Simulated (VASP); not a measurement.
# HfCd (P4/nmm) in VASP: electric field gradients with r2SCAN

Aim: the electric field gradients of HfCd with r2SCAN.

All numbers are computed with VASP 6.6.1; they aren't measurements. Logs are shortened: lines on timing, memory, paths and dates and some standing lists are left out, and cuts for length are marked.

### 1 The cell of the first run

It takes space group P4/nmm (No. 129, tetragonal). The conventional cell has a = 3.047 Å, b = 3.047 Å, c = 9.162 Å, α = 90.00°, β = 90.00°, γ = 90.00°. Hf (site symmetry 4mm) has 8 Hf at 3.05 to 3.06 Å and 4 Cd at 3.21 Å within 4.0 Å. Within 4.0 Å of Cd (site symmetry 4mm) lie 8 Cd at 3.05 to 3.11 Å and 4 Hf at 3.21 Å.

### 2 Electric field gradients, r2SCAN

Input file POSCAR:

```
HfCd
1.0
    3.0472637000      0.0000000000      0.0000000000
    0.0000000000      3.0472637000      0.0000000000
    0.0000000000      0.0000000000      9.1624637600
Hf Cd
2 2
Direct
    0.0000000000      0.5000000000      0.8816416700
    0.5000000000      0.0000000000      0.1183583300
    0.0000000000      0.5000000000      0.3774743300
    0.5000000000      0.0000000000      0.6225256700
```

Input file INCAR.step1:

```
SYSTEM = HfCd
ALGO = Normal
EDIFF = 1E-4
ENCUT = 520
GGA = PE
ISMEAR = -1
LASPH = .True.
LCHARG = .False.
LREAL = .False.
LWAVE = .True.
NBANDS = 30
NELM = 100
PREC = Accurate
SIGMA = 0.08
```

Input file INCAR.step2:

```
SYSTEM = HfCd
ALGO = Normal
EDIFF = 1E-8
ENCUT = 520
ISIF = 2
ISMEAR = -1
ISTART = 1
LASPH = .True.
LCHARG = .False.
LEFG = .True.
LMIXTAU = .True.
LREAL = .False.
LWAVE = .False.
METAGGA = R2SCAN
NBANDS = 30
NELM = 100
PREC = Accurate
SIGMA = 0.08
```

Input file KPOINTS:

```
k-points
0
Gamma
  12 12 4
  0 0 0
```

Potentials or basis: VASP PAW PBE potentials, release 64 (Hf_pv, Cd).

Launch:

```
$ cat potpaw_PBE.64/Hf_pv/POTCAR potpaw_PBE.64/Cd/POTCAR > POTCAR
$ cp INCAR.step1 INCAR
$ mpirun -np 1 vasp_std > vasp.out
$ cp INCAR.step2 INCAR
$ mpirun -np 1 vasp_std > vasp.out
```

OUTCAR:

```text
SYSTEM = HfCd
   EDIFF = 1E-8
   ENCUT = 520
   ISIF = 2
   ISMEAR = -1
   ISTART = 1
   LASPH = .True.
   LREAL = .False.
   METAGGA = R2SCAN
   NELM = 100
   PREC = Accurate

 ion  position               nearest neighbor table
   1  0.000  0.500  0.882-   2 3.06   2 3.06   2 3.06   2 3.06   4 3.21   4 3.21   4 3.21   4 3.21

   2  0.500  0.000  0.118-   1 3.06   1 3.06   1 3.06   1 3.06   3 3.21   3 3.21   3 3.21   3 3.21

   3  0.000  0.500  0.377-   4 3.11   4 3.11   4 3.11   4 3.11   2 3.21   2 3.21   2 3.21   2 3.21

   4  0.500  0.000  0.623-   3 3.11   3 3.11   3 3.11   3 3.11   1 3.21   1 3.21   1 3.21   1 3.21

  LATTYP: Found a simple tetragonal cell.
 ALAT       =     3.0472637000
 C/A-ratio  =     3.0067840076

  Lattice vectors:

 A1 = (   3.0472637000,   0.0000000000,   0.0000000000)
 A2 = (   0.0000000000,   3.0472637000,   0.0000000000)
 A3 = (   0.0000000000,   0.0000000000,   9.1624637600)

Analysis of symmetry for initial positions (statically):
=====================================================================
 Subroutine PRICEL returns:
 Original cell was already a primitive cell.

 Routine SETGRP: Setting up the symmetry group for a
 simple tetragonal supercell.

 Subroutine GETGRP returns: Found 16 space group operations
 (whereof  8 operations were pure point group operations)
 out of a pool of 16 trial point group operations.

The static configuration has the point symmetry D_2d.
 The point group associated with its full space group is D_4h.

Analysis of symmetry for dynamics (positions and initial velocities):
=====================================================================
 Subroutine PRICEL returns:
 Original cell was already a primitive cell.

 Routine SETGRP: Setting up the symmetry group for a
 simple tetragonal supercell.

 Subroutine GETGRP returns: Found 16 space group operations
 (whereof  8 operations were pure point group operations)
 out of a pool of 16 trial point group operations.

The dynamic configuration has the point symmetry D_2d.
 The point group associated with its full space group is D_4h.

 Subroutine INISYM returns: Found 16 space group operations
 (whereof  8 operations are pure point group operations),
 and found     1 'primitive' translations

----------------------------------------------------------------------------------------

                                     Primitive cell

  volume of cell :      85.0810

  direct lattice vectors                    reciprocal lattice vectors
     3.047263700  0.000000000  0.000000000     0.328163263  0.000000000  0.000000000
     0.000000000  3.047263700  0.000000000     0.000000000  0.328163263  0.000000000
     0.000000000  0.000000000  9.162463760     0.000000000  0.000000000  0.109140950

  length of vectors
     3.047263700  3.047263700  9.162463760     0.328163263  0.328163263  0.109140950

  position of ions in fractional coordinates (direct lattice)
     0.000000000  0.500000000  0.881641670
     0.500000000  0.000000000  0.118358330
     0.000000000  0.500000000  0.377474330
     0.500000000  0.000000000  0.622525670

  ion indices of the primitive-cell ions
   primitive index   ion index
                 1           1
                 2           2
                 3           3
                 4           4

----------------------------------------------------------------------------------------

 KPOINTS: k-points

Automatic generation of k-mesh.
 Grid dimensions read from file:
 generate k-points for:   12   12    4

 Generating k-lattice:

  Cartesian coordinates                     Fractional coordinates (reciprocal lattice)
     0.027346939  0.000000000  0.000000000     0.083333333  0.000000000  0.000000000
     0.000000000  0.027346939  0.000000000     0.000000000  0.083333333  0.000000000
[... 41 lines left out ...]
   number of dos      NEDOS =    301   number of ions     NIONS =      4
   total plane-waves  NPLWV =  40320
   dimension x,y,z NGX =    24 NGY =   24 NGZ =   70
   dimension x,y,z NGXF=    48 NGYF=   48 NGZF=  140
   ions per type =               2   2
   NGX,Y,Z   is equivalent  to a cutoff of  13.09, 13.09, 12.70 a.u.
   NGXF,Y,Z  is equivalent  to a cutoff of  26.19, 26.19, 25.40 a.u.
 SYSTEM =  HfCd
   PREC   = accura    normal or accurate (medium, high low for compatibility)
   ISTART =      1    job   : 0-new  1-cont  2-samecut
   ICHARG =      0    charge: 1-file 2-atom 10-const
   ISPIN  =      1    spin polarized calculation?
   LNONCOLLINEAR =      F non collinear calculations
   LSORBIT =      F    spin-orbit coupling
   LASPH  =      T    aspherical Exc in radial PAW
   ENCUT  =  520.0 eV  38.22 Ry    6.18 a.u.   5.67  5.67 17.04*2*pi/ulx,y,z
   NELM   =    100;   NELMIN=  2; NELMDL=  0     # of ELM steps
   EDIFF  = 0.1E-07   stopping-criterion for ELM
   LREAL  =      F    real-space projection
   EDIFFG = 0.1E-06   stopping-criterion for IOM
   NSW    =      0    number of steps for IOM
   IBRION =     -1    ionic relax: 0-MD 1-quasi-New 2-CG
   NFREE  =      0    steps in history (QN), initial steepest desc. (CG)
   ISIF   =      2    stress and relaxation
   ISYM   =      2    0-nonsym 1-usesym 2-fastsym
   POTIM  = 0.5000    time-step for ionic-motion
   TEBEG  =    0.0;   TEEND  =   0.0 temperature during run
   PSTRESS=    0.0 pullay stress
   NELECT =      44.0000    total number of electrons
   NUPDOWN=      -1.0000    fix difference up-down
   EMIN   =  10.00;   EMAX   =-10.00  energy-range for DOS
   EFERMI =   0.00;   METHOD = LEGACY
   ISMEAR =    -1;   SIGMA  =   0.08  broadening in eV -4-tet -1-fermi 0-gaus
   EFERMI_NEDOS =   21; number of points for ismear=-14 and -15
   IALGO  =     38    algorithm
   IMIX   =      4    mixing-type and parameters
     AMIX     =   0.40;   BMIX     =  1.00
     AMIX_MAG =   1.60;   BMIX_MAG =  1.00
  volume/ion in A,a.u.               =      21.27       143.54
  Fermi-wavevector in a.u.,A,eV,Ry     =   1.314059  2.483212 23.493883  1.726752
  Thomas-Fermi vector in A             =   2.444339
   LORBIT       =      0    0 simple, 1 ext, 2 COOP (PROOUT), +10 PAW based schemes
   METAGGA = R2SCAN    functional components
   LHFCALC =     F    Hartree Fock is set to
   AEXX    =    0.0000 exact exchange contribution
   IVDW    =     0    specifies the selected vdW correction
   LEPSILON=     F    determine dielectric tensor
   LRPA    =     F    only Hartree local field effects (RPA)
 non-spin polarized calculation
  energy-cutoff  :      520.00
  volume of cell :       85.08
 maximum number of plane-waves:      2316
 NGX is ok and might be reduce to    24
   NGX = 11   NGY = 11   NGZ = 35

 number of electron      43.9999997 magnetization

 Free energy of the ion-electron system (eV)
  ---------------------------------------------------
  ext. energy  EPLUGINS =         0.00000000
  ---------------------------------------------------
  free energy    TOTEN  =      -130.89164304 eV

  energy without entropy =     -130.84732377  energy(sigma->0) =     -130.86948341

 E-fermi :   3.9524     XC(G=0): -12.2097

 val. band max:        3.9257701148   @ k =   0.0000   0.0000   0.0000
 cond. band min:       3.9686561457   @ k =   0.3333   0.0000   0.0000
 fundamental gap:      0.0428860309
 Fermi energy:         3.9523653924

 k-point     1 :       0.0000    0.0000    0.0000
  band No.  band energies     occupation
      1     -28.0387      2.00000
      2     -27.5514      2.00000
      3     -27.5514      2.00000
      4     -27.5060      2.00000
      5     -27.3552      2.00000
      6     -27.3552      2.00000
[... 781 lines left out ...]
     29       8.8361      0.00000
     30       9.6644      0.00000

 [... further k-points ...]
[... 5 lines left out ...]
  --------------------------------------------------------------------------------------
  -------------------------------------------------------------------------------------
  Total        0.0872452      0.0872452      0.0105775      0.0000000      0.0000000     -0.0000000
  in kB        1.6429333      1.6429333      0.1991873      0.0000000      0.0000000     -0.0000000
  external PRESSURE =       1.1616846 kB  Pullay stress =       0.0000000 kB

 VOLUME and BASIS-vectors are now :
 -----------------------------------------------------------------------------
  energy-cutoff  :      520.00
  volume of cell :       85.08
      direct lattice vectors                 reciprocal lattice vectors
     3.047263700  0.000000000  0.000000000     0.328163263  0.000000000  0.000000000
     0.000000000  3.047263700  0.000000000     0.000000000  0.328163263  0.000000000
     0.000000000  0.000000000  9.162463760     0.000000000  0.000000000  0.109140950

 POSITION                                       TOTAL-FORCE (eV/Angst)
 -----------------------------------------------------------------------------------
      0.00000      1.52363      8.07801         0.000000      0.000000      0.016986
      1.52363      0.00000      1.08445        -0.000000      0.000000     -0.016986
      0.00000      1.52363      3.45859         0.000000     -0.000000     -0.032144
      1.52363      0.00000      5.70387         0.000000      0.000000      0.032144
 -----------------------------------------------------------------------------------
    total drift:                                0.000000      0.000000      0.000000

  FREE ENERGIE OF THE ION-ELECTRON SYSTEM (eV)
  ---------------------------------------------------
  free  energy   TOTEN  =      -130.8916430425 eV

  energy  without entropy=     -130.8473237680  energy(sigma->0) =     -130.86948341

 Electric field gradients (V/A^2)
---------------------------------------------------------------------
 ion       V_xx      V_yy      V_zz      V_xy      V_xz      V_yz
---------------------------------------------------------------------
   1       6.486     6.486   -12.972    -0.000    -0.000     0.000
   2       6.486     6.486   -12.972    -0.000    -0.000     0.000
   3      33.344    33.344   -66.688    -0.000    -0.000    -0.000
   4      33.344    33.344   -66.688    -0.000    -0.000    -0.000
---------------------------------------------------------------------

 Electric field gradients after diagonalization (V/A^2)
 (convention: |V_zz| > |V_xx| > |V_yy|)
----------------------------------------------------------------------
 ion       V_xx      V_yy      V_zz     asymmetry (V_yy - V_xx)/ V_zz
----------------------------------------------------------------------
   1       6.486     6.486   -12.972       0.000
   2       6.486     6.486   -12.972       0.000
   3      33.344    33.344   -66.688       0.000
   4      33.344    33.344   -66.688       0.000
----------------------------------------------------------------------

           NMR quadrupolar parameters

 Cq : quadrupolar parameter    Cq=e*Q*V_zz/h
 eta: asymmetry parameters     (V_yy - V_xx)/ V_zz
 Q  : nuclear electric quadrupole moment in mb (millibarn)
----------------------------------------------------------------------
 ion       Cq(MHz)       eta       Q (mb)
----------------------------------------------------------------------
   1      -0.031       0.000       1.000
   2      -0.031       0.000       1.000
   3      -0.161       0.000       1.000
   4      -0.161       0.000       1.000
----------------------------------------------------------------------
```

Run time: 5.5 min. Hardware: 1 thread of Intel Xeon 6975P-C (Granite Rapids), shared host; peak memory 0.34 GiB.

What came out:

```yaml
Free_energy: -130.8916 eV
Pressure: 0.1 GPa
Largest_force: 0.032 eV/Å
Band_gap_on_the_k_mesh: zero (bands 22 and 23 overlap by 0.93 eV)
Largest_electric_field_gradient_by_atom: Hf -13.0; Cd -66.7 V/Å²
```

Forces on the atoms (eV/Å):
```
Hf   0.000  0.000  0.017
Hf   0.000  0.000 -0.017
Cd   0.000  0.000 -0.032
Cd   0.000  0.000  0.032
```

Stress tensor (GPa, compression positive):
```
0.16 0.00 0.00
0.00 0.16 0.00
0.00 0.00 0.02
```

Electric field gradients, principal values (V/Å²):
```tsv
atom	least	middle	greatest (by size)
1 Hf	6.486	6.486	-12.972
2 Hf	6.486	6.486	-12.972
3 Cd	33.344	33.344	-66.688
4 Cd	33.344	33.344	-66.688
```

Caveat: without QUAD_EFG the Cq values of the log hold for a quadrupole moment of 1 mb, not for the nuclei; the PAW data sets were made with another functional, which shifts forces and pressure a little; spin-orbit coupling is left out, which moves the levels of the heavy elements.
